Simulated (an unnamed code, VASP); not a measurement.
# Ca4IrO6: VASP beside the unnamed code, part 2 of 2

One calculation is typed for both programs; each brings its own data sets. How far apart do they land? The cell is taken from a series of runs on this material, whose earlier steps may have relaxed, scaled, displaced or heated it; both programs get it as it stands.

VASP 6.6.1 and the unnamed code.

So far: The starting structure; the unnamed code: relaxation of cell and atoms, PBEsol.

**3. VASP: relaxation of cell and atoms, PBEsol**

Level of this step: PBEsol, no spin polarisation; plane waves and PAW (Ca_sv, Ir, O) (VASP).

The same cell, functional, mesh and smearing now go to VASP, with its own data sets.

Lines of VASP's logs that name or quote its potential files are left out.

File INCAR:

```
SYSTEM = Ca4IrO6
PREC = Accurate
ENCUT = 600
EDIFF = 1E-07
NELM = 120
ISMEAR = -1
SIGMA = 0.05
LREAL = .FALSE.
ALGO = Normal
GGA = PS
NBANDS = 107
LASPH = .TRUE.
LORBIT = 11
LWAVE = .FALSE.
LCHARG = .FALSE.
ISIF = 3
IBRION = 2
NSW = 80
EDIFFG = -0.005
GGA_COMPAT = .FALSE.
NELMIN = 4
KPAR = 4
```

File POSCAR:

```
Ca4IrO6
1.0
    4.6515000000      2.6855450000      3.6954670000
   -4.6515000000      2.6855450000      3.6954670000
    0.0000000000     -5.3710900000      3.6954670000
Ca Ir O
8 2 12
Direct
    0.8879299831      0.6120700169      0.2500000000
    0.2500000000      0.8879299831      0.6120700169
    0.6120700169      0.2500000000      0.8879299831
    0.1120700169      0.3879299831      0.7500000000
    0.7500000000      0.1120700169      0.3879299831
    0.3879299831      0.7500000000      0.1120700169
    0.2500000000      0.2500000000      0.2500000000
    0.7500000000      0.7500000000      0.7500000000
    0.0000000000      0.0000000000      0.0000000000
    0.5000000000      0.5000000000      0.5000000000
    0.9493000263      0.2954000490      0.0796000064
    0.0796000064      0.9493000263      0.2954000490
    0.2954000490      0.0796000064      0.9493000263
    0.4203999936      0.2045999510      0.5506999737
    0.2045999510      0.5506999737      0.4203999936
    0.5506999737      0.4203999936      0.2045999510
    0.0506999737      0.7045999510      0.9203999936
    0.9203999936      0.0506999737      0.7045999510
    0.7045999510      0.9203999936      0.0506999737
    0.5796000064      0.7954000490      0.4493000263
    0.7954000490      0.4493000263      0.5796000064
    0.4493000263      0.5796000064      0.7954000490
```

File KPOINTS:

```
Automatic mesh
0
Gamma
4 4 4
0 0 0
```

Potentials, in the order of the species: Ca_sv, Ir and O (PBE family, release 64).

Launch:

```
$ mpirun -np 4 vasp_std
```

Numbers of over 12 decimals in the logs are rounded to 6 here.

What it wrote:

```text
[banner, memory and clock lines left out]
running    4 mpi-ranks, on    1 nodes
 distrk:  each k-point on    1 cores,    4 groups
 distr:  one band on    1 cores,    1 groups

 POSCAR found type information on POSCAR CaIrO
 POSCAR found :  3 types and      22 ions
|                                                                             |
|               ----> ADVICE to this user running VASP <----                  |
|                                                                             |
|     You have a (more or less) 'large supercell' and for larger cells it     |
|     might be more efficient to use real-space projection operators.         |
|     Therefore, try LREAL= Auto in the INCAR file.                           |
|     Mind: For very accurate calculation, you might also keep the            |
|     reciprocal projection scheme (i.e. LREAL=.FALSE.).                      |
|                                                                             |

|                                                                             |
|               ----> ADVICE to this user running VASP <----                  |
|                                                                             |
|     You enforced a specific xc type in the INCAR file but a different       |
|     [... a line on the potential file left out ...]
|     I HOPE YOU KNOW WHAT YOU ARE DOING!                                     |
|                                                                             |

 LDA part: xc-table for (Slater+PW92), standard interpolation
 POSCAR, INCAR and KPOINTS ok, starting setup
 FFT: planning ... GRIDC
 FFT: planning ... GRID_SOFT
 FFT: planning ... GRID
 WAVECAR not read
 entering main loop
       N       E                     dE             d eps       ncg     rms          rms(c)
DAV:   1     0.220128919503E+04    0.22013E+04   -0.92516E+04  2782   0.182E+03
DAV:   2     0.142319540363E+03   -0.20590E+04   -0.19729E+04  2788   0.530E+02
DAV:   3    -0.156697924359E+03   -0.29902E+03   -0.29404E+03  3745   0.182E+02
DAV:   4    -0.174095609116E+03   -0.17398E+02   -0.17244E+02  4060   0.448E+01
DAV:   5    -0.175324105067E+03   -0.12285E+01   -0.12263E+01  4892   0.993E+00    0.532E+01
DAV:   6    -0.155230771688E+03    0.20093E+02   -0.14087E+02  4012   0.451E+01    0.278E+01
DAV:   7    -0.152872606604E+03    0.23582E+01   -0.27210E+01  3964   0.255E+01    0.142E+01
DAV:   8    -0.152606921041E+03    0.26569E+00   -0.38240E+00  3996   0.728E+00    0.453E+00
DAV:   9    -0.152578201974E+03    0.28719E-01   -0.54376E-01  4028   0.221E+00    0.133E+00
DAV:  10    -0.152585449918E+03   -0.72479E-02   -0.65423E-02  4684   0.778E-01    0.450E-01
DAV:  11    -0.152587328107E+03   -0.18782E-02   -0.90933E-03  3756   0.388E-01    0.166E-01
DAV:  12    -0.152587699953E+03   -0.37185E-03   -0.18084E-03  3644   0.172E-01    0.610E-02
DAV:  13    -0.152587738916E+03   -0.38964E-04   -0.16442E-04  4284   0.498E-02    0.361E-02
DAV:  14    -0.152587745416E+03   -0.64999E-05   -0.49258E-05  4092   0.260E-02    0.115E-02
DAV:  15    -0.152587747034E+03   -0.16182E-05   -0.62812E-06  3812   0.108E-02    0.281E-03
DAV:  16    -0.152587746755E+03    0.27981E-06   -0.83615E-07  3380   0.392E-03    0.116E-03
DAV:  17    -0.152587746705E+03    0.49748E-07   -0.13701E-07  2252   0.133E-03
   1 F= -.15258775E+03 E0= -.15252669E+03  d E =-.152588E+03
[... from here on, the cycles between the ionic steps are left out ...]
   7 F= -.15277023E+03 E0= -.15271177E+03  d E =-.353901E-02
   8 F= -.15277151E+03 E0= -.15271311E+03  d E =-.127065E-02
   9 F= -.15277183E+03 E0= -.15271350E+03  d E =-.159665E-02
  10 F= -.15277217E+03 E0= -.15271374E+03  d E =-.343436E-03
  11 F= -.15277220E+03 E0= -.15271378E+03  d E =-.365681E-03
  12 F= -.15277230E+03 E0= -.15271385E+03  d E =-.982803E-04
  13 F= -.15277232E+03 E0= -.15271386E+03  d E =-.126865E-03
  14 F= -.15277234E+03 E0= -.15271389E+03  d E =-.117832E-04
 trial-energy change:   -0.000012  1 .order   -0.000012   -0.000017   -0.000007
 step:   1.5165(harm=  1.5165)  dis= 0.00049  next Energy=  -152.772339 (dE=-0.152E-04)
 bond charge predicted
       N       E                     dE             d eps       ncg     rms          rms(c)
DAV:   1    -0.152772339551E+03   -0.39403E-05   -0.15795E-03  2788   0.168E-01    0.241E-02
DAV:   2    -0.152772338412E+03    0.11395E-05   -0.67143E-05  3115   0.336E-02    0.156E-02
DAV:   3    -0.152772337128E+03    0.12840E-05   -0.43671E-06  3913   0.861E-03    0.608E-03
DAV:   4    -0.152772337290E+03   -0.16201E-06   -0.14092E-06  4300   0.464E-03    0.197E-03
DAV:   5    -0.152772337477E+03   -0.18726E-06   -0.20276E-07  2244   0.222E-03    0.107E-03
DAV:   6    -0.152772337689E+03   -0.21160E-06   -0.81114E-08  1844   0.108E-03    0.542E-04
DAV:   7    -0.152772337915E+03   -0.22609E-06   -0.35527E-08  1702   0.902E-04    0.160E-04
DAV:   8    -0.152772337911E+03    0.40654E-08   -0.14098E-08  1675   0.527E-04
  15 F= -.15277234E+03 E0= -.15271391E+03  d E =-.140570E-04
 curvature:  -0.84 expect dE=-0.254E-04 dE for cont linesearch -0.352E-08
 trial: gam= 1.52059 g(F)=  0.181E-04 g(S)=  0.123E-04 ort =-0.305E-06 (trialstep = 0.273E+00)
 search vector abs. value=  0.807E-04
 reached required accuracy - stopping structural energy minimisation
```

From OUTCAR (step 3):

```text
ion  position               nearest neighbor table
   1  0.888  0.612  0.250-  11 2.37  15 2.37  17 2.49  21 2.49  12 2.52  16 2.52   9 3.12  10 3.12

  LATTYP: Found a trigonal (rhomboedric) cell.
 ALAT       =     6.5195920536
 COS(alpha) =    -0.0180642866

 Subroutine GETGRP returns: Found 12 space group operations
 (whereof  6 operations were pure point group operations)

The static configuration has the point symmetry S_6 .
 The point group associated with its full space group is D_3d.

 Found     13 irreducible k-points:

   k-points           NKPTS =     13   k-points in BZ     NKDIM =     13   number of bands    NBANDS=    107

   dimension x,y,z NGX =    54 NGY =   54 NGZ =   54
   dimension x,y,z NGXF=   108 NGYF=  108 NGZF=  108

   ENCUT  =  600.0 eV  44.10 Ry    6.64 a.u.  13.02 13.02 13.02*2*pi/ulx,y,z

   NELECT =     170.0000    total number of electrons

 k-points in reciprocal lattice and weights: Automatic mesh
   0.00000000  0.00000000  0.00000000       0.016
   0.25000000 -0.00000000  0.00000000       0.094
   0.50000000 -0.00000000  0.00000000       0.047
   0.25000000  0.25000000  0.00000000       0.094
   0.50000000  0.25000000  0.00000000       0.188
  -0.25000000  0.25000000  0.00000000       0.094
   0.50000000  0.50000000  0.00000000       0.047
   0.25000000  0.25000000  0.25000000       0.031
   0.50000000  0.25000000  0.25000000       0.094
  -0.25000000  0.25000000  0.25000000       0.094
   0.50000000  0.50000000  0.25000000       0.094
  -0.25000000  0.50000000  0.25000000       0.094
   0.50000000  0.50000000  0.50000000       0.016

 average (electrostatic) potential at core
       1 -43.3303       2 -43.3303       3 -43.3303       4 -43.3303       5 -43.3303
       6 -43.3303       7 -42.6950       8 -42.6950       9 -54.2976      10 -54.2976
      11 -70.1756      12 -70.1756      13 -70.1756      14 -70.1756      15 -70.1756
      16 -70.1756      17 -70.1756      18 -70.1756      19 -70.1756      20 -70.1756
      21 -70.1756      22 -70.1756

 E-fermi :   4.5616

 k-point     1 :       0.0000    0.0000    0.0000
  band No.  band energies     occupation
    ...
     81       3.9066      2.00000
     82       3.9528      1.99999
     83       3.9528      1.99999
     84       4.4597      1.76968
     85       4.4597      1.76968
     86       4.6740      0.19096
     87       7.4598      0.00000
     88       7.4598      0.00000
     89       7.6563      0.00000
     90       7.6563      0.00000
    ...

 k-point     2 :       0.2500   -0.0000    0.0000
  band No.  band energies     occupation
    ...
     82       4.0696      1.99989
     83       4.1118      1.99975
     84       4.4550      1.78816
     85       4.4700      1.72414
     86       4.5236      1.36289
     87       7.4851      0.00000
     88       7.5369      0.00000
     89       7.5488      0.00000
     90       7.7043      0.00000
     91       8.1393      0.00000
    ...

 k-point     3 :       0.5000   -0.0000    0.0000
  band No.  band energies     occupation
    ...
     82       4.1585      1.99937
     83       4.2479      1.99624
     84       4.2479      1.99624
     85       4.4611      1.76387
     86       4.4611      1.76387
     87       7.5032      0.00000
     88       7.5032      0.00000
     89       7.7079      0.00000
     90       7.7079      0.00000
     91       8.4086      0.00000
    ...

  Total        0.0482698      0.0482698      0.0306552      0.0000000      0.0000000      0.0000000
  in kB        0.2805477      0.2805478      0.1781706      0.0000000      0.0000000      0.0000000
  external PRESSURE =       0.2464220 kB  Pullay stress =       0.0000000 kB

  energy-cutoff  :      600.00
  volume of cell :      275.66
      direct lattice vectors                 reciprocal lattice vectors
     4.630602273  2.673479689  3.711194615     0.107977315  0.062340727  0.089818338
    -4.630602273  2.673479689  3.711194615    -0.107977315  0.062340727  0.089818338
     0.000000000 -5.346959378  3.711194615     0.000000000 -0.124681453  0.089818338

 POSITION                                       TOTAL-FORCE (eV/Angst)
 -----------------------------------------------------------------------------------
      1.27604      2.67348      6.49459         0.004533     -0.000000     -0.000000
     -2.95332     -0.23166      6.49459        -0.002267      0.003926     -0.000000
      1.67728     -2.44182      6.49459        -0.002267     -0.003926     -0.000000
     -1.27604     -2.67348      4.63899        -0.004533     -0.000000     -0.000000
      2.95332      0.23166      4.63899         0.002267     -0.003926     -0.000000
     -1.67728      2.44182      4.63899         0.002267      0.003926     -0.000000
      0.00000      0.00000      2.78340        -0.000000     -0.000000     -0.000000
      0.00000      0.00000      8.35019        -0.000000     -0.000000     -0.000000
      0.00000     -0.00000      0.00000        -0.000000     -0.000000     -0.000000
      0.00000      0.00000      5.56679        -0.000000     -0.000000     -0.000000
      2.99477      2.92461      4.87563        -0.003677      0.001833      0.002015
     -4.03017      1.13125      4.87563         0.000251     -0.004101      0.002015
      1.03540     -4.05585      4.87563         0.003426      0.002268      0.002015
      1.03540     -1.29111      4.40235         0.003426     -0.002268     -0.002015
     -1.63583     -0.25113      4.40235        -0.003677     -0.001833     -0.002015
      0.60043      1.54223      4.40235         0.000251      0.004101     -0.002015
     -2.99477     -2.92461      6.25795         0.003677     -0.001833     -0.002015
      4.03017     -1.13125      6.25795        -0.000251      0.004101     -0.002015
     -1.03540      4.05585      6.25795        -0.003426     -0.002268     -0.002015
     -1.03540      1.29111      6.73123        -0.003426      0.002268      0.002015
      1.63583      0.25113      6.73123         0.003677      0.001833      0.002015
     -0.60043     -1.54223      6.73123        -0.000251     -0.004101      0.002015
 -----------------------------------------------------------------------------------
    total drift:                               -0.000000     -0.000000      0.000000

  FREE ENERGIE OF THE ION-ELECTRON SYSTEM (eV)
  ---------------------------------------------------
  free  energy   TOTEN  =      -152.7723379109 eV

  energy  without entropy=     -152.6554804235  energy(sigma->0) =     -152.71390917

 reached required accuracy - stopping structural energy minimisation

 total charge
# of ion       s       p       d       tot
------------------------------------------
    1        2.029   5.864   0.277   8.170
    2        2.029   5.864   0.277   8.170
    3        2.029   5.864   0.277   8.170
    4        2.029   5.864   0.277   8.170
    5        2.029   5.864   0.277   8.170
    6        2.029   5.864   0.277   8.170
    7        2.048   5.891   0.397   8.336
    8        2.048   5.891   0.397   8.336
    9        0.638   0.865   6.943   8.447
   10        0.638   0.865   6.943   8.447
   11        1.549   3.429   0.000   4.979
   12        1.549   3.429   0.000   4.979
   13        1.549   3.429   0.000   4.979
   14        1.549   3.429   0.000   4.979
   15        1.549   3.429   0.000   4.979
   16        1.549   3.429   0.000   4.979
   17        1.549   3.429   0.000   4.979
   18        1.549   3.429   0.000   4.979
   19        1.549   3.429   0.000   4.979
   20        1.549   3.429   0.000   4.979
   21        1.549   3.429   0.000   4.979
   22        1.549   3.429   0.000   4.979
--------------------------------------------------
tot         36.136  89.848  16.343 142.327

[... 3 further parts left out ...]
```

CONTCAR:

```
Ca4IrO6
   1.00000000000000
     4.6306022733839090    2.6734796888947807    3.7111946148204416
    -4.6306022733839090    2.6734796888947807    3.7111946148204416
     0.0000000000000000   -5.3469593777895614    3.7111946148204416
  Ca              Ir              O
     8     2    12
Direct
     0.8877833700558390    0.6122166299441610    0.2500000000000000
     0.2500000000000321    0.8877833700558709    0.6122166299440970
     0.6122166299441291    0.2499999999999679    0.8877833700559030
     0.1122166299441611    0.3877833700558390    0.7500000000000000
     0.7499999999999679    0.1122166299441290    0.3877833700559030
     0.3877833700558709    0.7500000000000321    0.1122166299440970
     0.2500000000000000    0.2500000000000000    0.2500000000000000
     0.7500000000000000    0.7500000000000000    0.7500000000000000
     0.0000000000000000    0.0000000000000000    0.0000000000000000
     0.5000000000000000    0.5000000000000000    0.5000000000000000
     0.9436110891518125    0.2968757719260500    0.0732771838446572
     0.0732771838445980    0.9436110891520804    0.2968757719258409
     0.2968757719261091    0.0732771838443891    0.9436110891520213
     0.4267228161556110    0.2031242280738909    0.5563889108479787
     0.2031242280739500    0.5563889108481875    0.4267228161553428
     0.5563889108479196    0.4267228161554019    0.2031242280741590
     0.0563889108481877    0.7031242280739499    0.9267228161553428
     0.9267228161554020    0.0563889108479196    0.7031242280741588
     0.7031242280738907    0.9267228161556108    0.0563889108479787
     0.5732771838443892    0.7968757719261093    0.4436110891520212
     0.7968757719260501    0.4436110891518122    0.5732771838446572
     0.4436110891520805    0.5732771838445980    0.7968757719258412
```

This run has no spin polarisation, so a moment on Ir, if there is one, isn't seen. The k-mesh is coarse for a metal.

**4. Differences**

Known differences besides the potentials themselves: the data sets hold 186 valence electrons in the unnamed code (on its PAW soft_1 files) and 170 in VASP; the cutoff is 420 eV in the unnamed code and 600 eV in VASP; the unnamed code makes its cores anew for this functional, VASP keeps those of its PBE data sets. Total energies have different zeros and are not compared.

The two programs side by side:

| quantity | unnamed code | VASP | difference |
| --- | --- | --- | --- |
| volume (Å³) | 274.16 | 275.66 | -0.54 % |
| edge a after relaxation, in the typed setting (Å) | 6.497 | 6.509 | -0.18 % |

**5. What came out**

```yaml
difference_in_volume_relaxation_of_cell_and_atoms_pbesol: -0.54 %
```

What this shows: The difference in volume is -0.54 % (relaxation of cell and atoms, PBEsol), within the 1.2 % picked in this series as the mark of a large difference, as far as the stopping tolerances let one tell. The data sets hold unlike numbers of valence electrons (186 in the unnamed code and 170 in VASP), so part of the differences may come from the potentials. Such differences can come from data sets, numerical settings and the points named under the comparisons, not from the functional's error against experiment.

[Lines on the potential files, build, host, timing and source positions are cut from VASP's logs without a mark.]

[Logs are printed without paths, hosts, clocks, repeated set-up lines and the standing remarks that a program may print on its own settings, such as how far it seeks lower states.]

[Hosts, paths, dates, database ids (printed as entryN), source tags and the programs' standing remarks are cut or masked in the printed files.]

[VASP runs that did not converge can be left out without a line of their own.]
